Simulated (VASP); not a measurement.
# MoSe2 with AM05: from relaxation to properties, part 2 of 10

Aim: relax MoSe2 with AM05, compute its properties on that cell and hold them against experiment. The start is a cell from a database of measured crystal structures.

VASP 6.6.1, plane waves and PAW; the level of theory is named at each step.

Still holding for the runs below: The bonds form layers, held to each other by dispersion, which AM05 lacks, so the spacing between them is unreliable.

So far, gap on the k-mesh (eV): step 2 (full relaxation (AM05)) 1.22. The relaxed cell has a = 3.264, c = 13.643 Å (conventional setting).

The database entry behind the starting cell has ideal inner coordinates that were not refined, so it need not match the best structure at ambient conditions.

### 3. Second relaxation

Level of this step: AM05; plane waves and PAW (Mo_sv, Se) (VASP).

The basis stayed that of the start cell while the cell moved. A rerun from the cell reached resets it; the error of the finite cutoff stays.

INCAR

```
SYSTEM = MoSe2
PREC = Accurate
ENCUT = 400
EDIFF = 1E-06
NELM = 100
ISMEAR = 0
SIGMA = 0.05
LREAL = .FALSE.
ALGO = Normal
GGA = AM
NBANDS = 32
LORBIT = 11
LWAVE = .FALSE.
LCHARG = .FALSE.
KPAR = 4
IBRION = 2
NSW = 60
ISIF = 3
EDIFFG = -0.01
```

POSCAR

```
MoSe2
1.0
    3.2641051483      0.0000000000      0.0000000000
   -1.6320525742      2.8267979790      0.0000000000
    0.0000000000      0.0000000000     13.6432617769
Mo Se
2 4
Direct
    0.3333333333      0.6666666667      0.2500000000
    0.6666666667      0.3333333333      0.7500000000
    0.3333333333      0.6666666667      0.6281094965
    0.6666666667      0.3333333333      0.1281094965
    0.3333333333      0.6666666667      0.8718905035
    0.6666666667      0.3333333333      0.3718905035
```

KPOINTS

```
Automatic mesh
0
Gamma
8 8 2
0 0 0
```

PAW data sets: Mo_sv and Se (PBE family, release 64).

Command:

```
$ mpirun -np 4 vasp_std
```

The log of the run:

```text
[banner, memory and clock lines left out]
running    4 mpi-ranks, on    1 nodes
 distrk:  each k-point on    1 cores,    4 groups
 distr:  one band on    1 cores,    1 groups

 POSCAR found type information on POSCAR MoSe
 POSCAR found :  2 types and       6 ions
 [... a notice as in an earlier step ...]

 LDA part: xc-table for (Slater+PW92), standard interpolation
 POSCAR, INCAR and KPOINTS ok, starting setup
 FFT: planning ... GRIDC
 FFT: planning ... GRID_SOFT
 FFT: planning ... GRID
 WAVECAR not read
 entering main loop
       N       E                     dE             d eps       ncg     rms          rms(c)
DAV:   1     0.375667075281E+03    0.37567E+03   -0.25464E+04  1480   0.123E+03
DAV:   2    -0.234164427807E+02   -0.39908E+03   -0.38803E+03  1632   0.335E+02
DAV:   3    -0.433866763553E+02   -0.19970E+02   -0.19778E+02  1624   0.658E+01
DAV:   4    -0.437814032202E+02   -0.39473E+00   -0.39302E+00  1552   0.918E+00
DAV:   5    -0.437908574320E+02   -0.94542E-02   -0.94486E-02  1672   0.122E+00    0.271E+01
DAV:   6    -0.424219710246E+02    0.13689E+01   -0.12940E+01  1392   0.195E+01    0.749E+00
DAV:   7    -0.420875380578E+02    0.33443E+00   -0.83675E+00  1400   0.134E+01    0.695E+00
DAV:   8    -0.417180821210E+02    0.36946E+00   -0.13659E+00  1568   0.622E+00    0.175E+00
DAV:   9    -0.417195655938E+02   -0.14835E-02   -0.12894E-01  1592   0.172E+00    0.997E-01
DAV:  10    -0.417156884902E+02    0.38771E-02   -0.24926E-02  1584   0.960E-01    0.130E-01
DAV:  11    -0.417160131598E+02   -0.32467E-03   -0.11048E-03  1616   0.168E-01    0.514E-02
DAV:  12    -0.417160762915E+02   -0.63132E-04   -0.32273E-04  1528   0.102E-01    0.215E-02
DAV:  13    -0.417161168453E+02   -0.40554E-04   -0.75321E-05  1528   0.398E-02    0.157E-02
DAV:  14    -0.417161230727E+02   -0.62274E-05   -0.21853E-05  1456   0.220E-02    0.470E-03
DAV:  15    -0.417161232921E+02   -0.21938E-06   -0.70821E-07  1104   0.406E-03
   1 F= -.41716123E+02 E0= -.41716123E+02  d E =-.417161E+02
 curvature:   0.00 expect dE= 0.000E+00 dE for cont linesearch  0.000E+00
 trial: gam= 0.00000 g(F)=  0.465E-06 g(S)=  0.646E-04 ort = 0.000E+00 (trialstep = 0.100E+01)
 search vector abs. value=  0.651E-04
 bond charge predicted
       N       E                     dE             d eps       ncg     rms          rms(c)
DAV:   1    -0.417167924274E+02   -0.66935E-03   -0.14923E-02  1384   0.890E-01    0.224E-01
DAV:   2    -0.417163746067E+02    0.41782E-03   -0.50959E-03  1472   0.409E-01    0.911E-02
DAV:   3    -0.417161677944E+02    0.20681E-03   -0.11991E-03  1472   0.153E-01    0.339E-02
DAV:   4    -0.417161414156E+02    0.26379E-04   -0.13500E-04  1424   0.667E-02    0.116E-02
DAV:   5    -0.417161414045E+02    0.11138E-07   -0.13326E-05  1616   0.180E-02    0.128E-02
DAV:   6    -0.417161408251E+02    0.57941E-06   -0.34113E-06  1160   0.934E-03
   2 F= -.41716141E+02 E0= -.41716141E+02  d E =-.175329E-04
[... from here on, the cycles between the ionic steps are left out ...]
   3 F= -.41716147E+02 E0= -.41716147E+02  d E =-.234558E-04
   4 F= -.41716172E+02 E0= -.41716172E+02  d E =-.254275E-04
   5 F= -.41716244E+02 E0= -.41716244E+02  d E =-.969475E-04
   6 F= -.41716312E+02 E0= -.41716312E+02  d E =-.165107E-03
   7 F= -.41716345E+02 E0= -.41716345E+02  d E =-.326712E-04
   8 F= -.41716420E+02 E0= -.41716420E+02  d E =-.107786E-03
   9 F= -.41716470E+02 E0= -.41716470E+02  d E =-.158092E-03
  10 F= -.41716508E+02 E0= -.41716508E+02  d E =-.377316E-04
  11 F= -.41716597E+02 E0= -.41716597E+02  d E =-.126732E-03
  12 F= -.41716673E+02 E0= -.41716673E+02  d E =-.203307E-03
 curvature:  -8.27 expect dE=-0.346E-02 dE for cont linesearch -0.874E-07
 trial: gam= 0.46759 g(F)=  0.104E-03 g(S)=  0.315E-03 ort =-0.642E-05 (trialstep = 0.347E+00)
 search vector abs. value=  0.127E-02
 bond charge predicted
       N       E                     dE             d eps       ncg     rms          rms(c)
DAV:   1    -0.417181872006E+02   -0.15140E-02   -0.33611E-02  1320   0.132E+00    0.327E-01
DAV:   2    -0.417172587912E+02    0.92841E-03   -0.11254E-02  1416   0.614E-01    0.136E-01
DAV:   3    -0.417168062791E+02    0.45251E-03   -0.24963E-03  1424   0.220E-01    0.449E-02
DAV:   4    -0.417167561354E+02    0.50144E-04   -0.27998E-04  1336   0.958E-02    0.217E-02
DAV:   5    -0.417167569878E+02   -0.85238E-06   -0.27681E-05  1560   0.261E-02    0.204E-02
DAV:   6    -0.417167555932E+02    0.13946E-05   -0.92623E-06  1392   0.142E-02    0.287E-03
DAV:   7    -0.417167555996E+02   -0.63865E-08   -0.11372E-06   728   0.671E-03
  13 F= -.41716756E+02 E0= -.41716756E+02  d E =-.823453E-04
 trial-energy change:   -0.000082  1 .order   -0.000078   -0.000144   -0.000012
 step:   0.3730(harm=  0.3785)  dis= 0.00062  next Energy=   -41.716756 (dE=-0.828E-04)
 reached required accuracy - stopping structural energy minimisation
```

It took 2.7 min on 4 MPI ranks of Intel Xeon Platinum 8375C at 2.90GHz (Ice Lake), shared host; peak memory 0.94 GiB.

From OUTCAR (step 3):

```text
  LATTYP: Found a hexagonal cell.
 ALAT       =     3.2641051483
 C/A-ratio  =     4.1797862376

 Found     20 irreducible k-points:

   dimension x,y,z NGX =    24 NGY =   24 NGZ =   90
   dimension x,y,z NGXF=    48 NGYF=   48 NGZF=  180

   ENCUT  =  400.0 eV  29.40 Ry    5.42 a.u.   5.32  5.32 22.25*2*pi/ulx,y,z

   NELECT =      52.0000    total number of electrons

 E-fermi :   5.8679

 k-point     1 :       0.0000    0.0000    0.0000
  band No.  band energies     occupation
    ...
     22       4.3129      2.00000
     23       4.3129      2.00000
     24       4.4320      2.00000
     25       4.7109      2.00000
     26       5.5601      2.00000
     27       8.4037      0.00000
     28       8.4037      0.00000
     29       8.4321      0.00000
     30       8.4321      0.00000
     31       8.6430      0.00000
    ...

 k-point     2 :       0.1250    0.0000    0.0000
  band No.  band energies     occupation
    ...
     22       3.9736      2.00000
     23       4.2827      2.00000
     24       4.7345      2.00000
     25       4.8964      2.00000
     26       5.3160      2.00000
     27       7.7827      0.00000
     28       7.9092      0.00000
     29       8.0357      0.00000
     30       8.0840      0.00000
     31       8.3076      0.00000
    ...

  Total       -0.0384736     -0.0384736      0.0367493      0.0000000      0.0000000     -0.0000000
  in kB       -0.4849162     -0.4849162      0.4631838      0.0000000      0.0000000     -0.0000000
  external PRESSURE =      -0.1688829 kB  Pullay stress =       0.0000000 kB

  energy-cutoff  :      400.00
  volume of cell :      127.12
      direct lattice vectors                 reciprocal lattice vectors
     3.264991525 -0.000000000  0.000000000     0.306279509  0.176830557  0.000000000
    -1.632495762  2.827565603  0.000000000     0.000000000  0.353661114  0.000000000
    -0.000000000 -0.000000000 13.769306255    -0.000000000 -0.000000000  0.072625300

 POSITION                                       TOTAL-FORCE (eV/Angst)
 -----------------------------------------------------------------------------------
     -0.00000      1.88504      3.44233         0.000000      0.000000      0.000000
      1.63250      0.94252     10.32698        -0.000000     -0.000000      0.000000
     -0.00000      1.88504      8.66443        -0.000000     -0.000000     -0.001748
      1.63250      0.94252      1.77978         0.000000      0.000000     -0.001748
     -0.00000      1.88504     11.98953        -0.000000     -0.000000      0.001748
      1.63250      0.94252      5.10488        -0.000000     -0.000000      0.001748
 -----------------------------------------------------------------------------------
    total drift:                                0.000000     -0.000000      0.000000

  FREE ENERGIE OF THE ION-ELECTRON SYSTEM (eV)
  ---------------------------------------------------
  free  energy   TOTEN  =       -41.7167555996 eV

  energy  without entropy=      -41.7167555996  energy(sigma->0) =      -41.71675560

 total charge
# of ion       s       p       d       tot
------------------------------------------
    1        2.280   6.195   3.980  12.456
    2        2.280   6.195   3.980  12.456
    3        1.478   2.331   0.066   3.875
    4        1.478   2.331   0.066   3.875
    5        1.478   2.331   0.066   3.875
    6        1.478   2.331   0.066   3.875
--------------------------------------------------
tot         10.472  21.714   8.226  40.412

[... 4 parts as in an earlier step ...]

[... 7 further parts left out ...]
```

CONTCAR:

```
MoSe2
   1.00000000000000
     3.2649915246380470   -0.0000000000000159    0.0000000000000000
    -1.6324957623690499    2.8275656034260290    0.0000000000000000
    -0.0000000000000000   -0.0000000000000000   13.7693062551188738
  Mo              Se
     2     4
Direct
     0.3333333332999970    0.6666666667000030    0.2500000000000000
     0.6666666667000030    0.3333333332999970    0.7500000000000000
     0.3333333332999970    0.6666666667000030    0.6292567207759139
     0.6666666667000030    0.3333333332999970    0.1292567207759138
     0.3333333332999970    0.6666666667000030    0.8707432792240861
     0.6666666667000030    0.3333333332999970    0.3707432792240862
```

The steps of the relaxation:

```csv
step,energy less that of the first step (eV),largest force (eV/Å),pressure (GPa),volume (Å³)
1,0.0000,0.0016,0.05,125.89
2,0.0000,0.0227,-0.05,126.00
3,0.0000,0.0172,-0.03,125.97
4,0.0000,0.0187,-0.03,126.00
5,-0.0001,0.0231,-0.05,126.09
6,-0.0002,0.0332,-0.06,126.27
7,-0.0002,0.0299,-0.04,126.27
8,-0.0003,0.0186,0.02,126.30
9,-0.0003,0.0036,0.15,126.34
10,-0.0004,0.0058,0.15,126.40
11,-0.0005,0.0113,0.14,126.58
12,-0.0005,0.0232,0.12,126.94
13,-0.0006,0.0017,-0.02,127.12
```

```csv
"conventional cell, symmetrised",before,after,change
a (Å),3.264,3.265,+0.0 %
b (Å),3.264,3.265,+0.0 %
c (Å),13.643,13.769,+0.9 %
volume (Å³/atom),20.98,21.19,+1.0 %
```

The atoms that moved most (Å, as changes of fractional coordinates times the final cell):

```csv
atom,dx,dy,dz,length
Se6,0.000,0.000,-0.016,0.016
Se4,0.000,0.000,0.016,0.016
Se5,0.000,0.000,-0.016,0.016
Se3,0.000,0.000,0.016,0.016
```

The relaxed structure:

```xyz
6
Lattice="3.2650 0.0000 0.0000 -1.6325 2.8276 0.0000 0.0000 0.0000 13.7693" Properties=species:S:1:pos:R:3 pbc="T T T"
Mo    0.0000    1.8850    3.4423
Mo    1.6325    0.9425   10.3270
Se    0.0000    1.8850    8.6644
Se    1.6325    0.9425    1.7798
Se    0.0000    1.8850   11.9895
Se    1.6325    0.9425    5.1049
```

Numbers from this step:

```
free energy (TOTEN)             : -41.72 eV
Fermi energy                    : 5.868 eV
pressure                        : -0.01689 GPa
SCF cycles over all ionic steps : 82
gap on the k-mesh               : 1.263 eV
least direct gap on the k-mesh  : 1.762 eV
```

It ends with a largest force of 0.002 eV/Å and a pressure of -0.02 GPa.

[end of part 2 of 10]

[Lines on the potential files, build, host, timing and source positions are cut from VASP's logs without a mark.]

[Logs are printed without paths, hosts, clocks, repeated set-up lines and the standing remarks that a program may print on its own settings, such as how far it seeks lower states.]

[Hosts, paths, dates, database ids (printed as entryN), source tags and the programs' standing remarks are cut or masked in the printed files.]

[A measured line is paired with the nearest computed mode of its activity, which favours agreement.]

[In band tables of VASP the shares of atoms and orbitals are scaled to a sum of 1 inside the atoms' spheres.]
